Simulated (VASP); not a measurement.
# LaPt3 (Pm-3m) in VASP: relaxation of cell and atoms with r2SCAN

Aim: the relaxation of cell and atoms of LaPt3 with r2SCAN.

Everything below comes from runs of VASP 6.6.1. Logs are shortened: lines on timing, memory, paths and dates and some standing lists are left out, and cuts for length are marked.

### 1 The cell of the first run

The structure is cubic, space group Pm-3m (No. 221). The conventional cell has a = 4.074 Å, b = 4.074 Å, c = 4.074 Å, α = 90.00°, β = 90.00°, γ = 90.00°. La (site symmetry m-3m) has 12 Pt at 2.88 Å within 3.8 Å. Within 3.8 Å of Pt (site symmetry 4/mmm) lie 4 La at 2.88 Å and 8 Pt at 2.88 Å.

### 2 Relaxation of cell and atoms, r2SCAN

Input file POSCAR:

```
LaPt3
1.0
    4.0745000000      0.0000000000      0.0000000000
    0.0000000000      4.0745000000      0.0000000000
    0.0000000000      0.0000000000      4.0745000000
La Pt
1 3
Direct
    0.0000000000      0.0000000000      0.0000000000
    0.0000000000      0.5000000000      0.5000000000
    0.5000000000      0.0000000000      0.5000000000
    0.5000000000      0.5000000000      0.0000000000
```

Input file INCAR.step1:

```
SYSTEM = LaPt3
  PREC = Accurate
  ENCUT = 600
  ISMEAR = 1
  SIGMA = 0.1
  LREAL = .FALSE.
  LASPH = .TRUE.
  NELM = 60
  GGA = PE
  ALGO = Normal
  EDIFF = 1E-4
  LWAVE = .TRUE.
  LCHARG = .FALSE.
```

Input file INCAR.step2:

```
SYSTEM = LaPt3
  PREC = Accurate
  ENCUT = 600
  EDIFF = 1E-7
  ISMEAR = 1
  SIGMA = 0.1
  LREAL = .FALSE.
  LASPH = .TRUE.
  NELM = 60
  ALGO = Normal
  ISIF = 3
  LWAVE = .FALSE.
  LCHARG = .FALSE.
  METAGGA = R2SCAN
  LMIXTAU = .TRUE.
  IBRION = 2
  NSW = 60
  EDIFFG = -0.03
  ISTART = 1
```

Input file KPOINTS:

```
regular mesh
0
G
  6 6 6
  0 0 0
```

Potentials or basis: VASP PAW PBE potentials, release 64 (La, Pt).

Started as:

```bash
$ cat potpaw_PBE.64/La/POTCAR potpaw_PBE.64/Pt/POTCAR > POTCAR
$ cp INCAR.step1 INCAR
$ mpirun -np 1 vasp_std > vasp.out
$ cp INCAR.step2 INCAR
$ mpirun -np 1 vasp_std > vasp.out
```

OUTCAR:

```text
SYSTEM = LaPt3
   PREC = Accurate
   ENCUT = 600
   EDIFF = 1E-7
   ISMEAR = 1
   LREAL = .FALSE.
   LASPH = .TRUE.
   NELM = 60
   ISIF = 3
   METAGGA = R2SCAN
   IBRION = 2
   NSW = 60
   EDIFFG = -0.03
   ISTART = 1

 ion  position               nearest neighbor table
   1  0.000  0.000  0.000-   2 2.88   3 2.88   4 2.88   2 2.88   3 2.88   2 2.88   4 2.88   2 2.88
                             3 2.88   4 2.88   3 2.88   4 2.88
   2  0.000  0.500  0.500-   1 2.88   3 2.88   4 2.88   1 2.88   4 2.88   1 2.88   3 2.88   1 2.88
                             3 2.88   4 2.88   4 2.88   3 2.88
   3  0.500  0.000  0.500-   1 2.88   2 2.88   4 2.88   1 2.88   4 2.88   2 2.88   4 2.88   4 2.88
                             1 2.88   2 2.88   1 2.88   2 2.88
   4  0.500  0.500  0.000-   1 2.88   2 2.88   3 2.88   2 2.88   3 2.88   1 2.88   3 2.88   3 2.88
                             1 2.88   2 2.88   2 2.88   1 2.88

  LATTYP: Found a simple cubic cell.
 ALAT       =     4.0745000000

  Lattice vectors:

 A1 = (   4.0745000000,   0.0000000000,   0.0000000000)
 A2 = (   0.0000000000,   4.0745000000,   0.0000000000)
 A3 = (   0.0000000000,   0.0000000000,   4.0745000000)

Analysis of symmetry for initial positions (statically):
=====================================================================
 Subroutine PRICEL returns:
 Original cell was already a primitive cell.

 Routine SETGRP: Setting up the symmetry group for a
 simple cubic supercell.

 Subroutine GETGRP returns: Found 48 space group operations
 (whereof 48 operations were pure point group operations)
 out of a pool of 48 trial point group operations.

The static configuration has the point symmetry O_h .

Analysis of symmetry for dynamics (positions and initial velocities):
=====================================================================
 Subroutine PRICEL returns:
 Original cell was already a primitive cell.

 Routine SETGRP: Setting up the symmetry group for a
 simple cubic supercell.

 Subroutine GETGRP returns: Found 48 space group operations
 (whereof 48 operations were pure point group operations)
 out of a pool of 48 trial point group operations.

The dynamic configuration has the point symmetry O_h .

 Subroutine INISYM returns: Found 48 space group operations
 (whereof 48 operations are pure point group operations),
 and found     1 'primitive' translations

----------------------------------------------------------------------------------------

                                     Primitive cell

  volume of cell :      67.6430

  direct lattice vectors                    reciprocal lattice vectors
     4.074500000  0.000000000  0.000000000     0.245428887  0.000000000  0.000000000
     0.000000000  4.074500000  0.000000000     0.000000000  0.245428887  0.000000000
     0.000000000  0.000000000  4.074500000     0.000000000  0.000000000  0.245428887

  length of vectors
     4.074500000  4.074500000  4.074500000     0.245428887  0.245428887  0.245428887

  position of ions in fractional coordinates (direct lattice)
     0.000000000  0.000000000  0.000000000
     0.000000000  0.500000000  0.500000000
     0.500000000  0.000000000  0.500000000
     0.500000000  0.500000000  0.000000000

  ion indices of the primitive-cell ions
   primitive index   ion index
                 1           1
                 2           2
                 3           3
                 4           4

----------------------------------------------------------------------------------------

 KPOINTS: regular mesh

Automatic generation of k-mesh.
 Grid dimensions read from file:
 generate k-points for:    6    6    6

 Generating k-lattice:

  Cartesian coordinates                     Fractional coordinates (reciprocal lattice)
     0.040904814  0.000000000  0.000000000     0.166666667  0.000000000  0.000000000
     0.000000000  0.040904814  0.000000000     0.000000000  0.166666667  0.000000000
     0.000000000  0.000000000  0.040904814     0.000000000  0.000000000  0.166666667

  Length of vectors
     0.040904814  0.040904814  0.040904814

  Shift w.r.t. Gamma in fractional coordinates (k-lattice)
     0.000000000  0.000000000  0.000000000

 Subroutine IBZKPT returns following result:
 ===========================================

 Found     20 irreducible k-points:

 Following reciprocal coordinates:
            Coordinates               Weight
  0.000000  0.000000  0.000000      1.000000
  0.166667  0.000000  0.000000      6.000000
  0.333333  0.000000  0.000000      6.000000
  0.500000  0.000000  0.000000      3.000000
  0.166667  0.166667  0.000000     12.000000
  0.333333  0.166667  0.000000     24.000000
[... 12 lines left out ...]
  0.500000  0.500000  0.333333      6.000000
  0.500000  0.500000  0.500000      1.000000
   k-points           NKPTS =     20   k-points in BZ     NKDIM =     20   number of bands    NBANDS=     24
   number of dos      NEDOS =    301   number of ions     NIONS =      4
   total plane-waves  NPLWV =  46656
   dimension x,y,z NGX =    36 NGY =   36 NGZ =   36
   dimension x,y,z NGXF=    72 NGYF=   72 NGZF=   72
   ions per type =               1   3
   NGX,Y,Z   is equivalent  to a cutoff of  14.69, 14.69, 14.69 a.u.
   NGXF,Y,Z  is equivalent  to a cutoff of  29.38, 29.38, 29.38 a.u.
 SYSTEM =  LaPt3
   PREC   = accura    normal or accurate (medium, high low for compatibility)
   ISTART =      1    job   : 0-new  1-cont  2-samecut
   ICHARG =      0    charge: 1-file 2-atom 10-const
   ISPIN  =      1    spin polarized calculation?
   LNONCOLLINEAR =      F non collinear calculations
   LSORBIT =      F    spin-orbit coupling
   LASPH  =      T    aspherical Exc in radial PAW
   ENCUT  =  600.0 eV  44.10 Ry    6.64 a.u.   8.14  8.14  8.14*2*pi/ulx,y,z
   NELM   =     60;   NELMIN=  2; NELMDL=  0     # of ELM steps
   EDIFF  = 0.1E-06   stopping-criterion for ELM
   LREAL  =      F    real-space projection
   EDIFFG = -.3E-01   stopping-criterion for IOM
   NSW    =     60    number of steps for IOM
   IBRION =      2    ionic relax: 0-MD 1-quasi-New 2-CG
   NFREE  =      1    steps in history (QN), initial steepest desc. (CG)
   ISIF   =      3    stress and relaxation
   ISYM   =      2    0-nonsym 1-usesym 2-fastsym
   POTIM  = 0.5000    time-step for ionic-motion
   TEBEG  =    0.0;   TEEND  =   0.0 temperature during run
   PSTRESS=    0.0 pullay stress
   NELECT =      41.0000    total number of electrons
   NUPDOWN=      -1.0000    fix difference up-down
   EMIN   =  10.00;   EMAX   =-10.00  energy-range for DOS
   EFERMI =   0.00;   METHOD = LEGACY
   ISMEAR =     1;   SIGMA  =   0.10  broadening in eV -4-tet -1-fermi 0-gaus
   EFERMI_NEDOS =   21; number of points for ismear=-14 and -15
   IALGO  =     38    algorithm
   IMIX   =      4    mixing-type and parameters
     AMIX     =   0.40;   BMIX     =  1.00
     AMIX_MAG =   1.60;   BMIX_MAG =  1.00
  volume/ion in A,a.u.               =      16.91       114.12
  Fermi-wavevector in a.u.,A,eV,Ry     =   1.385464  2.618147 26.116512  1.919509
  Thomas-Fermi vector in A             =   2.509871
   LORBIT       =      0    0 simple, 1 ext, 2 COOP (PROOUT), +10 PAW based schemes
   METAGGA = R2SCAN    functional components
   LHFCALC =     F    Hartree Fock is set to
   AEXX    =    0.0000 exact exchange contribution
   IVDW    =     0    specifies the selected vdW correction
   LEPSILON=     F    determine dielectric tensor
   LRPA    =     F    only Hartree local field effects (RPA)
 conjugate gradient relaxation of ions
 non-spin polarized calculation
 Methfessel and Paxton  Order N= 1 SIGMA  =   0.10
  energy-cutoff  :      600.00
  volume of cell :       67.64
 maximum number of plane-waves:      2301
 NGX is ok and might be reduce to    36
   NGX = 17   NGY = 17   NGZ = 17

--------------------------------------- Ionic step        1  -------------------------------------------

 number of electron      41.0000005 magnetization

 Free energy of the ion-electron system (eV)
  ---------------------------------------------------
  ext. energy  EPLUGINS =         0.00000000
  ---------------------------------------------------
  free energy    TOTEN  =      -187.44552135 eV

  energy without entropy =     -187.44580637  energy(sigma->0) =     -187.44561636

 E-fermi :  11.3521     XC(G=0): -13.9219

 val. band max:       11.3261073638   @ k =   0.5000   0.5000   0.5000
 cond. band min:      11.3829623363   @ k =   0.3333   0.3333   0.3333
 fundamental gap:      0.0568549725
 Fermi energy:        11.3520785477

 k-point     1 :       0.0000    0.0000    0.0000
  band No.  band energies     occupation
      1     -20.6334      2.00000
      2      -4.0886      2.00000
      3      -4.0886      2.00000
      4      -4.0886      2.00000
      5       3.3431      2.00000
      6       5.0636      2.00000
[... 16 lines left out ...]
     23      14.5298      0.00000
     24      15.5424      0.00000
[... 609 lines left out ...]
 POSITION                                       TOTAL-FORCE (eV/Angst)
 -----------------------------------------------------------------------------------
      0.00000      0.00000      0.00000         0.000000      0.000000      0.000000
     -0.00000      2.11081      2.11081        -0.000000     -0.000000      0.000000
      2.11081     -0.00000      2.11081         0.000000     -0.000000      0.000000
      2.11081      2.11081     -0.00000         0.000000      0.000000      0.000000
 -----------------------------------------------------------------------------------
    total drift:                                0.000000      0.000000      0.000000

  FREE ENERGIE OF THE ION-ELECTRON SYSTEM (eV)
  ---------------------------------------------------
  free  energy   TOTEN  =      -187.8474934036 eV

  energy  without entropy=     -187.8467189866  energy(sigma->0) =     -187.84723526

--------------------------------------- Ionic step        4  -------------------------------------------

 number of electron      41.0000000 magnetization

 Free energy of the ion-electron system (eV)
  ---------------------------------------------------
  ext. energy  EPLUGINS =         0.00000000
  ---------------------------------------------------
  free energy    TOTEN  =      -187.84900943 eV

  energy without entropy =     -187.84820422  energy(sigma->0) =     -187.84874102

 E-fermi :   9.7813     XC(G=0): -13.2553

 val. band max:        9.7787779423   @ k =   0.3333   0.3333   0.1667
 cond. band min:       9.8139056447   @ k =   0.1667   0.1667   0.0000
 fundamental gap:      0.0351277024
 Fermi energy:         9.7812988533

 k-point     1 :       0.0000    0.0000    0.0000
  band No.  band energies     occupation
      1     -22.4187      2.00000
      2      -5.8075      2.00000
      3      -5.8075      2.00000
      4      -5.8075      2.00000
      5       2.4399      2.00000
      6       4.3211      2.00000
[... 16 lines left out ...]
     23      12.7970      0.00000
     24      13.6985      0.00000
[... 533 lines left out ...]
 POSITION                                       TOTAL-FORCE (eV/Angst)
 -----------------------------------------------------------------------------------
      0.00000      0.00000      0.00000         0.000000      0.000000      0.000000
     -0.00000      2.10695      2.10695        -0.000000     -0.000000      0.000000
      2.10695     -0.00000      2.10695         0.000000     -0.000000      0.000000
      2.10695      2.10695     -0.00000         0.000000      0.000000      0.000000
 -----------------------------------------------------------------------------------
    total drift:                                0.000000      0.000000      0.000000

  FREE ENERGIE OF THE ION-ELECTRON SYSTEM (eV)
  ---------------------------------------------------
  free  energy   TOTEN  =      -187.8490094257 eV

  energy  without entropy=     -187.8482042212  energy(sigma->0) =     -187.84874102

 reached required accuracy - stopping structural energy minimisation
```

Wall time 8.1 min (1 thread of AMD EPYC 9R45 (Zen 5), shared host); peak memory 0.23 GiB.

What came out:

```
Free energy                           : -187.8490 eV
Relaxed volume                        : 18.71 Å³/atom
Relaxed cell                          : a = 4.214 Å, b = 4.214 Å, c = 4.214 Å, α = 90.00°, β = 90.00°, γ = 90.00°
Space group after relaxing (to 0.1 Å) : Pm-3m (No. 221)
Energy gained by relaxing             : 100.9 meV/atom
Ionic steps                           : 4
Pressure after relaxing               : -0.2 GPa
Band gap on the k mesh                : zero (an odd number of electrons rules out a gap without spin polarisation)
```

Step by step:
```tsv
step	energy change (eV)	largest force (eV/Å)	pressure (GPa)	volume (Å³)
1	0.0000	0.0000	20.19	67.64
2	0.7192	0.0000	-18.53	90.72
3	-0.4020	0.0000	-1.00	75.24
4	-0.4035	0.0000	-0.16	74.83
```

Final structure:
```cif
data_structure
_symmetry_space_group_name_H-M 'P 1'
_symmetry_Int_Tables_number 1
_cell_length_a 4.2139
_cell_length_b 4.2139
_cell_length_c 4.2139
_cell_angle_alpha 90.000
_cell_angle_beta 90.000
_cell_angle_gamma 90.000
_cell_volume 74.83
loop_
_atom_site_label
_atom_site_type_symbol
_atom_site_fract_x
_atom_site_fract_y
_atom_site_fract_z
_atom_site_occupancy
La1 La 0.00000 0.00000 0.00000 1
Pt1 Pt 0.00000 0.50000 0.50000 1
Pt2 Pt 0.50000 0.00000 0.50000 1
Pt3 Pt 0.50000 0.50000 0.00000 1
```

Caveat: the PAW data sets were made with another functional, which shifts forces and pressure a little; spin-orbit coupling is left out, which moves the levels of the heavy elements. Zero-point motion and thermal expansion aren't in these numbers.

The gap in the log of VASP goes by the Fermi energy; the results here count the filled bands.